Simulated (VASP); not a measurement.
# BiClO (P4/nmm) in VASP: a series of runs, part 2 of 2

VASP 6.6.1. The steps go on from the part before.

**3. Single point, r2SCAN (17.43 Å³/atom)**

This run uses another cell than the first one, of 17.43 Å³/atom.

Contents of POSCAR:

```
BiClO
1.0
    3.8486991570      0.0000000000      0.0000000000
    0.0000000000      3.8486991570      0.0000000000
    0.0000000000      0.0000000000      7.0593391258
Bi Cl O
2 2 2
Direct
    0.0000000000      0.5000000000      0.1770760078
    0.5000000000      0.0000000000      0.8229239922
    0.0000000000      0.5000000000      0.6410231475
    0.5000000000      0.0000000000      0.3589768525
    0.0000000000      0.0000000000      0.0000000000
    0.5000000000      0.5000000000      0.0000000000
```

Contents of INCAR.step1:

```
PREC = Accurate
ENCUT = 520
ISMEAR = 0
SIGMA = 0.02
LREAL = F
LASPH = T
NELM = 80
NBANDS = 37
GGA = PE
ALGO = Normal
EDIFF = 1E-4
LWAVE = T
LCHARG = F
```

Contents of INCAR.step2:

```
PREC = Accurate
ENCUT = 520
EDIFF = 1E-7
ISMEAR = 0
SIGMA = 0.02
LREAL = F
LASPH = T
NELM = 80
ALGO = Normal
ISIF = 2
LWAVE = F
LCHARG = T
METAGGA = R2SCAN
LMIXTAU = T
LELF = T
LVHAR = T
NBANDS = 37
ISTART = 1
```

Contents of KPOINTS:

```
regular mesh
0
Gamma
  6 6 4
```

Potentials or basis: VASP PAW PBE potentials, release 64 (Bi_d, Cl, O).

On the command line:

```console
$ cat potpaw_PBE.64/Bi_d/POTCAR potpaw_PBE.64/Cl/POTCAR potpaw_PBE.64/O/POTCAR > POTCAR
$ cp INCAR.step1 INCAR
$ mpirun -np 1 vasp_std > vasp.out
$ cp INCAR.step2 INCAR
$ mpirun -np 1 vasp_std > vasp.out
```

It took 3.2 min on 1 thread of Intel Xeon 6975P-C (Granite Rapids), shared host; peak memory 0.27 GiB.

It converged, with:

```
Free energy            : -149.3372 eV
Pressure               : 6.4 GPa
Largest force          : 0.124 eV/Å
Band gap on the k mesh : 3.15 eV (least direct gap 3.43 eV)
```

Forces on the atoms (eV/Å):
```
Bi   0.000  0.000  0.124
Bi   0.000  0.000 -0.124
Cl   0.000  0.000  0.004
Cl   0.000  0.000 -0.004
O    0.000  0.000  0.000
O    0.000  0.000  0.000
```

Levels at points of the mesh, in eV from the valence-band top:
```
           k point  band 26  band 27  band 28  band 29  band 30  band 31
(0.00, 0.00, 0.00)    -1.26    -1.26    -0.70     3.90     4.55     5.97
(0.50, 0.00, 0.00)    -1.10    -0.07    -0.07     5.22     5.22     5.75
(0.50, 0.50, 0.00)    -0.76    -0.74    -0.74     4.80     4.80     6.70
(0.00, 0.00, 0.50)    -0.99    -0.51    -0.28     3.15     3.69     6.08
(0.50, 0.00, 0.50)    -0.81    -0.12    -0.12     4.99     4.99     5.88
(0.50, 0.50, 0.50)    -1.77    -0.74    -0.74     5.20     5.20     6.95
```

Caveat: the cell stands under pressure; the PAW data sets were made with another functional, which shifts forces and pressure a little; spin-orbit coupling is left out, which moves the levels of the heavy elements. A k mesh can miss the band edges.

**4. Single point, r2SCAN (18.00 Å³/atom)**

This run uses another cell than the first one, of 18.00 Å³/atom.

Contents of POSCAR:

```
BiClO
1.0
    3.8708914122      0.0000000000      0.0000000000
    0.0000000000      3.8708914122      0.0000000000
    0.0000000000      0.0000000000      7.2086918209
Bi Cl O
2 2 2
Direct
    0.0000000000      0.5000000000      0.1737017846
    0.5000000000      0.0000000000      0.8262982154
    0.0000000000      0.5000000000      0.6446517523
    0.5000000000      0.0000000000      0.3553482477
    0.0000000000      0.0000000000      0.0000000000
    0.5000000000      0.5000000000      0.0000000000
```

Contents of INCAR.step1:

```
PREC = Accurate
ENCUT = 520
ISMEAR = 0
SIGMA = 0.02
LREAL = False
LASPH = True
NELM = 60
NBANDS = 37
GGA = PE
ALGO = Normal
EDIFF = 1E-4
LWAVE = True
LCHARG = False
```

Contents of INCAR.step2:

```
PREC = Accurate
ENCUT = 520
EDIFF = 1E-6
ISMEAR = 0
SIGMA = 0.02
LREAL = False
LASPH = True
NELM = 60
ALGO = Normal
ISIF = 2
LWAVE = False
LCHARG = True
METAGGA = R2SCAN
LMIXTAU = True
LELF = True
LVHAR = True
NBANDS = 37
ISTART = 1
```

KPOINTS is that of step 3.

On the command line:

```console
$ cat potpaw_PBE.64/Bi_d/POTCAR potpaw_PBE.64/Cl/POTCAR potpaw_PBE.64/O/POTCAR > POTCAR
$ cp INCAR.step1 INCAR
$ mpirun -np 1 vasp_std > vasp.out
$ cp INCAR.step2 INCAR
$ mpirun -np 1 vasp_std > vasp.out
```

Wall time 2.9 min (1 thread of Intel Xeon 6975P-C (Granite Rapids), shared host); peak memory 0.28 GiB.

It converged, with:

* Free energy: -149.4407 eV
* Pressure: 3.6 GPa
* Largest force: 0.114 eV/Å
* Band gap on the k mesh: 3.10 eV (least direct gap 3.42 eV)

Forces in eV/Å, atoms in the order of the input:
```
Bi   0.000  0.000  0.114
Bi   0.000  0.000 -0.114
Cl   0.000  0.000 -0.004
Cl   0.000  0.000  0.004
O    0.000  0.000  0.000
O    0.000  0.000  0.000
```

Levels at points of the mesh, in eV from the valence-band top:
```
           k point  band 25  band 26  band 27  band 28  band 29  band 30  band 31  band 32
(0.00, 0.00, 0.00)    -1.18    -1.18    -1.10    -0.71     3.73     4.39     5.94     5.94
(0.50, 0.00, 0.00)    -1.01    -1.01    -0.05    -0.05     5.19     5.19     5.77     5.77
(0.50, 0.50, 0.00)    -0.75    -0.75    -0.72    -0.72     4.73     4.73     6.56     6.56
(0.00, 0.00, 0.50)    -0.90    -0.90    -0.45    -0.32     3.10     3.60     6.00     6.00
(0.50, 0.00, 0.50)    -0.76    -0.76    -0.07    -0.07     4.98     4.98     5.87     5.87
(0.50, 0.50, 0.50)    -1.59    -1.59    -0.72    -0.72     5.12     5.12     6.78     6.78
```

Caveat: the cell stands under pressure; the PAW data sets were made with another functional, which shifts forces and pressure a little; spin-orbit coupling is left out, which moves the levels of the heavy elements. A k mesh can miss the band edges.

**5. Single point, r2SCAN (18.58 Å³/atom)**

This run uses another cell than the first one, of 18.58 Å³/atom.

Contents of POSCAR:

```
BiClO
1.0
    3.8861851143      0.0000000000      0.0000000000
    0.0000000000      3.8861851143      0.0000000000
    0.0000000000      0.0000000000      7.3803226610
Bi Cl O
2 2 2
Direct
    0.0000000000      0.5000000000      0.1699232200
    0.5000000000      0.0000000000      0.8300767800
    0.0000000000      0.5000000000      0.6493081586
    0.5000000000      0.0000000000      0.3506918414
    0.0000000000      0.0000000000      0.0000000000
    0.5000000000      0.5000000000      0.0000000000
```

INCAR.step1 is that of step 4.

Edit INCAR.step2 of step 4 so:

```diff
@@ -11,7 +11,5 @@
 LWAVE = False
-LCHARG = True
+LCHARG = False
 METAGGA = R2SCAN
 LMIXTAU = True
-LELF = True
-LVHAR = True
 NBANDS = 37
```

KPOINTS is that of step 4.

On the command line:

```console
$ cat potpaw_PBE.64/Bi_d/POTCAR potpaw_PBE.64/Cl/POTCAR potpaw_PBE.64/O/POTCAR > POTCAR
$ cp INCAR.step1 INCAR
$ mpirun -np 1 vasp_std > vasp.out
$ cp INCAR.step2 INCAR
$ mpirun -np 1 vasp_std > vasp.out
```

Wall time 2.9 min (1 thread of Intel Xeon 6975P-C (Granite Rapids), shared host); peak memory 0.29 GiB.

The run converged. Its results:

| Property | Result |
| --- | --- |
| Free energy | -149.4915 eV |
| Pressure | 1.6 GPa |
| Largest force | 0.110 eV/Å |
| Band gap on the k mesh | 3.07 eV (least direct gap 3.45 eV) |

Forces on the atoms (eV/Å):
```
Bi   0.000  0.000  0.110
Bi   0.000  0.000 -0.110
Cl   0.000  0.000 -0.005
Cl   0.000  0.000  0.005
O    0.000  0.000  0.000
O    0.000  0.000  0.000
```

Levels at points of the mesh, in eV from the valence-band top:
| k point | band 25 | band 26 | band 27 | band 28 | band 29 | band 30 | band 31 | band 32 |
| --- | --- | --- | --- | --- | --- | --- | --- | --- |
| (0.00, 0.00, 0.00) | -1.12 | -1.12 | -0.93 | -0.73 | 3.58 | 4.23 | 5.91 | 5.91 |
| (0.50, 0.00, 0.00) | -0.96 | -0.96 | -0.04 | -0.04 | 5.16 | 5.16 | 5.79 | 5.79 |
| (0.50, 0.50, 0.00) | -0.76 | -0.76 | -0.71 | -0.71 | 4.66 | 4.66 | 6.44 | 6.44 |
| (0.00, 0.00, 0.50) | -0.85 | -0.85 | -0.40 | -0.38 | 3.07 | 3.52 | 5.93 | 5.93 |
| (0.50, 0.00, 0.50) | -0.75 | -0.75 | -0.04 | -0.04 | 4.98 | 4.98 | 5.87 | 5.87 |
| (0.50, 0.50, 0.50) | -1.42 | -1.42 | -0.71 | -0.71 | 5.03 | 5.03 | 6.63 | 6.63 |

Caveat: the PAW data sets were made with another functional, which shifts forces and pressure a little; spin-orbit coupling is left out, which moves the levels of the heavy elements.

**6. Single point, r2SCAN**

This run uses another cell than the first one, of 19.15 Å³/atom.

Contents of POSCAR:

```
BiClO
1.0
    3.8941374415      0.0000000000      0.0000000000
    0.0000000000      3.8941374415      0.0000000000
    0.0000000000      0.0000000000      7.5775364037
Bi Cl O
2 2 2
Direct
    0.0000000000      0.5000000000      0.1657459640
    0.5000000000      0.0000000000      0.8342540360
    0.0000000000      0.5000000000      0.6553034726
    0.5000000000      0.0000000000      0.3446965274
    0.0000000000      0.0000000000      0.0000000000
    0.5000000000      0.5000000000      0.0000000000
```

Contents of INCAR.step1:

```
  PREC = Accurate
  ENCUT = 520
  ISMEAR = 0
  SIGMA = 0.02
  LREAL = F
  LASPH = T
  NELM = 100
  NBANDS = 37
  GGA = PE
  ALGO = Normal
  EDIFF = 1E-4
  LWAVE = T
  LCHARG = F
```

Contents of INCAR.step2:

```
  PREC = Accurate
  ENCUT = 520
  EDIFF = 1E-6
  ISMEAR = 0
  SIGMA = 0.02
  LREAL = F
  LASPH = T
  NELM = 100
  ALGO = Normal
  ISIF = 2
  LWAVE = F
  LCHARG = F
  METAGGA = R2SCAN
  LMIXTAU = T
  NBANDS = 37
  ISTART = 1
```

KPOINTS is that of step 5.

Potentials or basis: VASP PAW PBE potentials, release 64 (Bi_d, Cl, O).

On the command line:

```console
$ cat potpaw_PBE.64/Bi_d/POTCAR potpaw_PBE.64/Cl/POTCAR potpaw_PBE.64/O/POTCAR > POTCAR
$ cp INCAR.step1 INCAR
$ mpirun -np 1 vasp_std > vasp.out
$ cp INCAR.step2 INCAR
$ mpirun -np 1 vasp_std > vasp.out
```

Run time: 3.1 min. Hardware: 1 thread of Intel Xeon 6975P-C (Granite Rapids), shared host; peak memory 0.29 GiB.

Results (log left out):

```
Free energy            : -149.5059 eV
Pressure               : 0.3 GPa
Largest force          : 0.110 eV/Å
Band gap on the k mesh : 3.05 eV (least direct gap 3.43 eV)
```

Forces in eV/Å, atoms in the order of the input:
```
Bi   0.000  0.000  0.110
Bi   0.000  0.000 -0.110
Cl   0.000  0.000 -0.004
Cl   0.000  0.000  0.004
O    0.000  0.000  0.000
O    0.000  0.000  0.000
```

Levels at points of the mesh, in eV from the valence-band top:
```tsv
k point	band 26	band 27	band 28	band 29	band 30	band 31
(0.00, 0.00, 0.00)	-1.09	-0.81	-0.77	3.44	4.08	5.88
(0.50, 0.00, 0.00)	-0.92	-0.03	-0.03	5.14	5.14	5.81
(0.50, 0.50, 0.00)	-0.77	-0.71	-0.71	4.60	4.60	6.33
(0.00, 0.00, 0.50)	-0.83	-0.45	-0.38	3.05	3.46	5.87
(0.50, 0.00, 0.50)	-0.75	-0.01	-0.01	4.97	4.97	5.86
(0.50, 0.50, 0.50)	-1.27	-0.71	-0.71	4.96	4.96	6.51
```

Caveat: the PAW data sets were made with another functional, which shifts forces and pressure a little; spin-orbit coupling is left out, which moves the levels of the heavy elements. r2SCAN opens gaps a little over a GGA but as a rule still falls short of measured ones.

**7. Summary**

```csv
cell,gap on the mesh (eV),pressure (GPa),largest force (eV/Å)
"a = 3.820, b = 3.820, c = 6.931 Å, 6 atoms, atomic positions A",3.18,10.0,0.12
"a = 3.849, b = 3.849, c = 7.059 Å, 6 atoms, atomic positions B",3.15,6.4,0.12
"a = 3.871, b = 3.871, c = 7.209 Å, 6 atoms, atomic positions C",3.10,3.6,0.11
"a = 3.886, b = 3.886, c = 7.380 Å, 6 atoms, atomic positions D",3.07,1.6,0.11
"a = 3.894, b = 3.894, c = 7.578 Å, 6 atoms, atomic positions E",3.05,0.3,0.11
```

Alike in all rows: task single point; level r2SCAN; potentials or basis VASP PAW PBE potentials, release 64 (Bi_d, Cl, O); no spin polarisation; k mesh 6 × 6 × 4; cutoff (eV) 520; smearing gaussian 0.02 eV.

Caveats: the PAW data sets were made with another functional, which shifts forces and pressure a little; spin-orbit coupling is left out, which moves the levels of the heavy elements; the cell stands under pressure (at least some runs).

Total energies depend on the potentials used, so only differences within one code and one set of settings carry meaning.
